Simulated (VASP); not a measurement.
# LaGa2Rh3 (P6/mmm) in VASP: electric field gradients with r2SCAN

Aim: the electric field gradients of LaGa2Rh3 with r2SCAN.

Program: VASP 6.6.1. These are calculated values, not measurements. Logs are shortened: lines on timing, memory, paths and dates and some standing lists are left out, and cuts for length are marked.

## 1. The cell of the first run

It takes space group P6/mmm (No. 191, hexagonal). The conventional cell has a = 5.677 Å, b = 5.677 Å, c = 3.769 Å, α = 90.00°, β = 90.00°, γ = 120.00°. Within 4.3 Å of La (site symmetry 6/mmm) lie 6 Ga at 3.28 Å and 12 Rh at 3.41 Å and 2 La at 3.77 Å. Within 3.3 Å of Ga (site symmetry -6m2) lie 6 Rh at 2.50 Å and 3 Ga at 3.28 Å and 3 La at 3.28 Å. Rh (site symmetry mmm) has 4 Ga at 2.50 Å and 4 Rh at 2.84 Å and 4 La at 3.41 Å within 3.5 Å.

## 2. Electric field gradients, r2SCAN

Input file POSCAR:

```
LaGa2Rh3
1.0
    5.6767573599      0.0000000000      0.0000000000
   -2.8383786800      4.9162160848      0.0000000000
    0.0000000000      0.0000000000      3.7687267000
La Ga Rh
1 2 3
Direct
    0.0000000000      0.0000000000      0.0000000000
    0.6666666667      0.3333333333      0.0000000000
    0.3333333333      0.6666666667      0.0000000000
    0.0000000000      0.5000000000      0.5000000000
    0.5000000000      0.5000000000      0.5000000000
    0.5000000000      0.0000000000      0.5000000000
```

Input file INCAR.step1:

```
SYSTEM = LaGa2Rh3
PREC = Accurate ; ENCUT = 520
ISMEAR = -1 ; SIGMA = 0.03
LREAL = .FALSE. ; LASPH = .TRUE.
NELM = 100 ; NBANDS = 50
GGA = PE ; ALGO = Normal
EDIFF = 1E-4 ; LWAVE = .TRUE.
LCHARG = .FALSE.
```

Input file INCAR.step2:

```
SYSTEM = LaGa2Rh3
PREC = Accurate ; ENCUT = 520
EDIFF = 1E-8 ; ISMEAR = -1
SIGMA = 0.03 ; LREAL = .FALSE.
LASPH = .TRUE. ; NELM = 100
ALGO = Normal ; ISIF = 2
LWAVE = .FALSE. ; LCHARG = .FALSE.
METAGGA = R2SCAN ; LMIXTAU = .TRUE.
LEFG = .TRUE. ; NBANDS = 50
ISTART = 1
```

Input file KPOINTS:

```
Automatic mesh
0
G
  7 7 9
  0 0 0
```

Potentials or basis: VASP PAW PBE potentials, release 64 (La, Ga_d, Rh_pv).

The run is started by

```
$ cat potpaw_PBE.64/La/POTCAR potpaw_PBE.64/Ga_d/POTCAR potpaw_PBE.64/Rh_pv/POTCAR > POTCAR
$ cp INCAR.step1 INCAR
$ mpirun -np 1 vasp_std > vasp.out
$ cp INCAR.step2 INCAR
$ mpirun -np 1 vasp_std > vasp.out
```

OUTCAR:

```text
SYSTEM = LaGa2Rh3
   PREC = Accurate
   ENCUT = 520
   EDIFF = 1E-8
   ISMEAR = -1
   LREAL = .FALSE.
   LASPH = .TRUE.
   NELM = 100
   ISIF = 2
   METAGGA = R2SCAN
   ISTART = 1

 ion  position               nearest neighbor table
   1  0.000  0.000  0.000-   2 3.28   3 3.28   2 3.28   3 3.28   2 3.28   3 3.28   5 3.41   5 3.41
                             5 3.41   5 3.41   6 3.41   6 3.41   6 3.41   6 3.41   4 3.41   4 3.41
   2  0.667  0.333  0.000-   4 2.50   4 2.50   6 2.50   6 2.50   5 2.50   5 2.50   1 3.28   1 3.28
                             1 3.28
   3  0.333  0.667  0.000-   4 2.50   4 2.50   6 2.50   6 2.50   5 2.50   5 2.50   1 3.28   1 3.28
                             1 3.28
   4  0.000  0.500  0.500-   2 2.50   3 2.50   2 2.50   3 2.50   6 2.84   6 2.84   5 2.84   5 2.84
                             1 3.41   1 3.41   1 3.41   1 3.41
   5  0.500  0.500  0.500-   2 2.50   3 2.50   2 2.50   3 2.50   4 2.84   4 2.84   6 2.84   6 2.84
                             1 3.41   1 3.41   1 3.41   1 3.41
   6  0.500  0.000  0.500-   2 2.50   3 2.50   2 2.50   3 2.50   4 2.84   4 2.84   5 2.84   5 2.84
                             1 3.41   1 3.41   1 3.41   1 3.41

  LATTYP: Found a hexagonal cell.
 ALAT       =     5.6767573599
 C/A-ratio  =     0.6638872266

  Lattice vectors:

 A1 = (   5.6767573599,   0.0000000000,   0.0000000000)
 A2 = (  -2.8383786800,   4.9162160848,   0.0000000000)
 A3 = (   0.0000000000,   0.0000000000,   3.7687267000)

Analysis of symmetry for initial positions (statically):
=====================================================================
 Subroutine PRICEL returns:
 Original cell was already a primitive cell.

 Routine SETGRP: Setting up the symmetry group for a
 hexagonal supercell.

 Subroutine GETGRP returns: Found 24 space group operations
 (whereof 24 operations were pure point group operations)
 out of a pool of 24 trial point group operations.

The static configuration has the point symmetry D_6h.

Analysis of symmetry for dynamics (positions and initial velocities):
=====================================================================
 Subroutine PRICEL returns:
 Original cell was already a primitive cell.

 Routine SETGRP: Setting up the symmetry group for a
 hexagonal supercell.

 Subroutine GETGRP returns: Found 24 space group operations
 (whereof 24 operations were pure point group operations)
 out of a pool of 24 trial point group operations.

The dynamic configuration has the point symmetry D_6h.

 Subroutine INISYM returns: Found 24 space group operations
 (whereof 24 operations are pure point group operations),
 and found     1 'primitive' translations

----------------------------------------------------------------------------------------

                                     Primitive cell

  volume of cell :     105.1782

  direct lattice vectors                    reciprocal lattice vectors
     5.676757360  0.000000000  0.000000000     0.176156904  0.101704236  0.000000000
    -2.838378680  4.916216085  0.000000000     0.000000000  0.203408472  0.000000000
     0.000000000  0.000000000  3.768726700     0.000000000  0.000000000  0.265341607

  length of vectors
     5.676757360  5.676757360  3.768726700     0.203408472  0.203408472  0.265341607

  position of ions in fractional coordinates (direct lattice)
     0.000000000  0.000000000  0.000000000
     0.666666667  0.333333333  0.000000000
     0.333333333  0.666666667  0.000000000
     0.000000000  0.500000000  0.500000000
     0.500000000  0.500000000  0.500000000
     0.500000000  0.000000000  0.500000000

  ion indices of the primitive-cell ions
   primitive index   ion index
                 1           1
                 2           2
                 3           3
                 4           4
                 5           5
                 6           6

----------------------------------------------------------------------------------------
[... 68 lines left out ...]
   ENCUT  =  520.0 eV  38.22 Ry    6.18 a.u.  10.56 10.56  7.01*2*pi/ulx,y,z
   NELM   =    100;   NELMIN=  2; NELMDL=  0     # of ELM steps
   EDIFF  = 0.1E-07   stopping-criterion for ELM
   LREAL  =      F    real-space projection
   EDIFFG = 0.1E-06   stopping-criterion for IOM
   NSW    =      0    number of steps for IOM
   IBRION =     -1    ionic relax: 0-MD 1-quasi-New 2-CG
   NFREE  =      0    steps in history (QN), initial steepest desc. (CG)
   ISIF   =      2    stress and relaxation
   ISYM   =      2    0-nonsym 1-usesym 2-fastsym
   POTIM  = 0.5000    time-step for ionic-motion
   TEBEG  =    0.0;   TEEND  =   0.0 temperature during run
   PSTRESS=    0.0 pullay stress
   NELECT =      82.0000    total number of electrons
   NUPDOWN=      -1.0000    fix difference up-down
   EMIN   =  10.00;   EMAX   =-10.00  energy-range for DOS
   EFERMI =   0.00;   METHOD = LEGACY
   ISMEAR =    -1;   SIGMA  =   0.03  broadening in eV -4-tet -1-fermi 0-gaus
   EFERMI_NEDOS =   21; number of points for ismear=-14 and -15
   IALGO  =     38    algorithm
   IMIX   =      4    mixing-type and parameters
     AMIX     =   0.40;   BMIX     =  1.00
     AMIX_MAG =   1.60;   BMIX_MAG =  1.00
  volume/ion in A,a.u.               =      17.53       118.30
  Fermi-wavevector in a.u.,A,eV,Ry     =   1.506737  2.847320 30.888716  2.270257
  Thomas-Fermi vector in A             =   2.617415
   LORBIT       =      0    0 simple, 1 ext, 2 COOP (PROOUT), +10 PAW based schemes
   METAGGA = R2SCAN    functional components
   LHFCALC =     F    Hartree Fock is set to
   AEXX    =    0.0000 exact exchange contribution
   IVDW    =     0    specifies the selected vdW correction
   LEPSILON=     F    determine dielectric tensor
   LRPA    =     F    only Hartree local field effects (RPA)
 non-spin polarized calculation
  energy-cutoff  :      520.00
  volume of cell :      105.18
 maximum number of plane-waves:      2851
 NGX is ok and might be reduce to    42
   NGX = 21   NGY = 21   NGZ = 15

 number of electron      82.0000009 magnetization

 Free energy of the ion-electron system (eV)
  ---------------------------------------------------
  ext. energy  EPLUGINS =         0.00000000
  ---------------------------------------------------
  free energy    TOTEN  =      -130.32181324 eV

  energy without entropy =     -130.31066897  energy(sigma->0) =     -130.31624111

 E-fermi :   9.1715     XC(G=0): -13.1722

 val. band max:        9.1579230277   @ k =   0.1429   0.1429   0.1111
 cond. band min:       9.1877072098   @ k =   0.1429   0.1429   0.2222
 fundamental gap:      0.0297841821
 Fermi energy:         9.1715148045

 k-point     1 :       0.0000    0.0000    0.0000
  band No.  band energies     occupation
      1     -38.4649      2.00000
      2     -38.2313      2.00000
      3     -38.2068      2.00000
      4     -38.2068      2.00000
      5     -38.1913      2.00000
      6     -38.1913      2.00000
[... 1261 lines left out ...]
     49      11.8201      0.00000
     50      11.8591      0.00000

 [... further k-points ...]

------------------------ aborting loop because EDIFF is reached ----------------------------------------

  FORCE on cell =-STRESS in cart. coord.  units (eV):
  Direction    XX          YY          ZZ          XY          YZ          ZX
  --------------------------------------------------------------------------------------
  -------------------------------------------------------------------------------------
  Total       -0.5710638     -0.5710638      1.2829259      0.0000000     -0.0000000      0.0000000
  in kB       -8.6989989     -8.6989989     19.5427746      0.0000000     -0.0000000      0.0000000
  external PRESSURE =       0.7149256 kB  Pullay stress =       0.0000000 kB

 VOLUME and BASIS-vectors are now :
 -----------------------------------------------------------------------------
  energy-cutoff  :      520.00
  volume of cell :      105.18
      direct lattice vectors                 reciprocal lattice vectors
     5.676757360  0.000000000  0.000000000     0.176156904  0.101704236  0.000000000
    -2.838378680  4.916216085  0.000000000     0.000000000  0.203408472  0.000000000
     0.000000000  0.000000000  3.768726700     0.000000000  0.000000000  0.265341607

 POSITION                                       TOTAL-FORCE (eV/Angst)
 -----------------------------------------------------------------------------------
      0.00000      0.00000      0.00000         0.000000      0.000000     -0.000000
      2.83838      1.63874      0.00000         0.000000      0.000000      0.000000
     -0.00000      3.27748      0.00000        -0.000000     -0.000000     -0.000000
     -1.41919      2.45811      1.88436         0.000000      0.000000     -0.000000
      1.41919      2.45811      1.88436         0.000000      0.000000     -0.000000
      2.83838      0.00000      1.88436         0.000000      0.000000     -0.000000
 -----------------------------------------------------------------------------------
    total drift:                                0.000000      0.000000      0.000000

  FREE ENERGIE OF THE ION-ELECTRON SYSTEM (eV)
  ---------------------------------------------------
  free  energy   TOTEN  =      -130.3218132427 eV

  energy  without entropy=     -130.3106689674  energy(sigma->0) =     -130.31624111

 Electric field gradients (V/A^2)
---------------------------------------------------------------------
 ion       V_xx      V_yy      V_zz      V_xy      V_xz      V_yz
---------------------------------------------------------------------
   1     -55.259   -55.259   110.517    -0.000    -0.000     0.000
   2      38.960    38.964   -77.925     0.003     0.000    -0.000
   3      38.960    38.964   -77.925     0.003     0.000    -0.000
   4     -60.727     9.732    50.995   -61.022    -0.000    -0.000
   5     -60.727     9.731    50.995    61.018     0.000     0.000
   6      44.964   -95.959    50.995    -0.002     0.000     0.000
---------------------------------------------------------------------

 Electric field gradients after diagonalization (V/A^2)
 (convention: |V_zz| > |V_xx| > |V_yy|)
----------------------------------------------------------------------
 ion       V_xx      V_yy      V_zz     asymmetry (V_yy - V_xx)/ V_zz
----------------------------------------------------------------------
   1     -55.259   -55.258   110.517       0.000
   2      38.966    38.959   -77.925       0.000
   3      38.966    38.959   -77.925       0.000
   4      50.995    44.964   -95.959       0.063
   5      50.995    44.960   -95.955       0.063
   6      50.995    44.964   -95.959       0.063
----------------------------------------------------------------------

           NMR quadrupolar parameters

 Cq : quadrupolar parameter    Cq=e*Q*V_zz/h
 eta: asymmetry parameters     (V_yy - V_xx)/ V_zz
 Q  : nuclear electric quadrupole moment in mb (millibarn)
----------------------------------------------------------------------
 ion       Cq(MHz)       eta       Q (mb)
----------------------------------------------------------------------
   1       0.267       0.000       1.000
   2      -0.188       0.000       1.000
   3      -0.188       0.000       1.000
   4      -0.232       0.063       1.000
   5      -0.232       0.063       1.000
   6      -0.232       0.063       1.000
----------------------------------------------------------------------
```

Run time: 11 min. Hardware: 1 thread of AMD EPYC 9R45 (Zen 5), shared host; peak memory 0.34 GiB.

What came out:

| Item | Value |
| --- | --- |
| Free energy | -130.3218 eV |
| Pressure | 0.1 GPa |
| Band gap on the k mesh | zero (bands 41 and 42 overlap by 1.61 eV) |
| Largest electric field gradient by atom | La +110.5; Ga -77.9; Rh -96.0 V/Å² |

Stress tensor (GPa, compression positive):
```
-0.87  0.00  0.00
 0.00 -0.87  0.00
 0.00  0.00  1.95
```

Electric field gradients, principal values (V/Å²):
```csv
atom,least,middle,greatest (by size)
1 La,-55.258,-55.259,110.517
2 Ga,38.959,38.966,-77.925
3 Ga,38.959,38.966,-77.925
4 Rh,44.964,50.995,-95.959
5 Rh,44.960,50.995,-95.955
6 Rh,44.964,50.995,-95.959
```

Caveat: without QUAD_EFG the Cq values of the log hold for a quadrupole moment of 1 mb, not for the nuclei; the PAW data sets were made with another functional, which shifts forces and pressure a little; spin-orbit coupling is left out, which moves the levels of the heavy elements.

The gap in the log of VASP goes by the Fermi energy; the results here count the filled bands.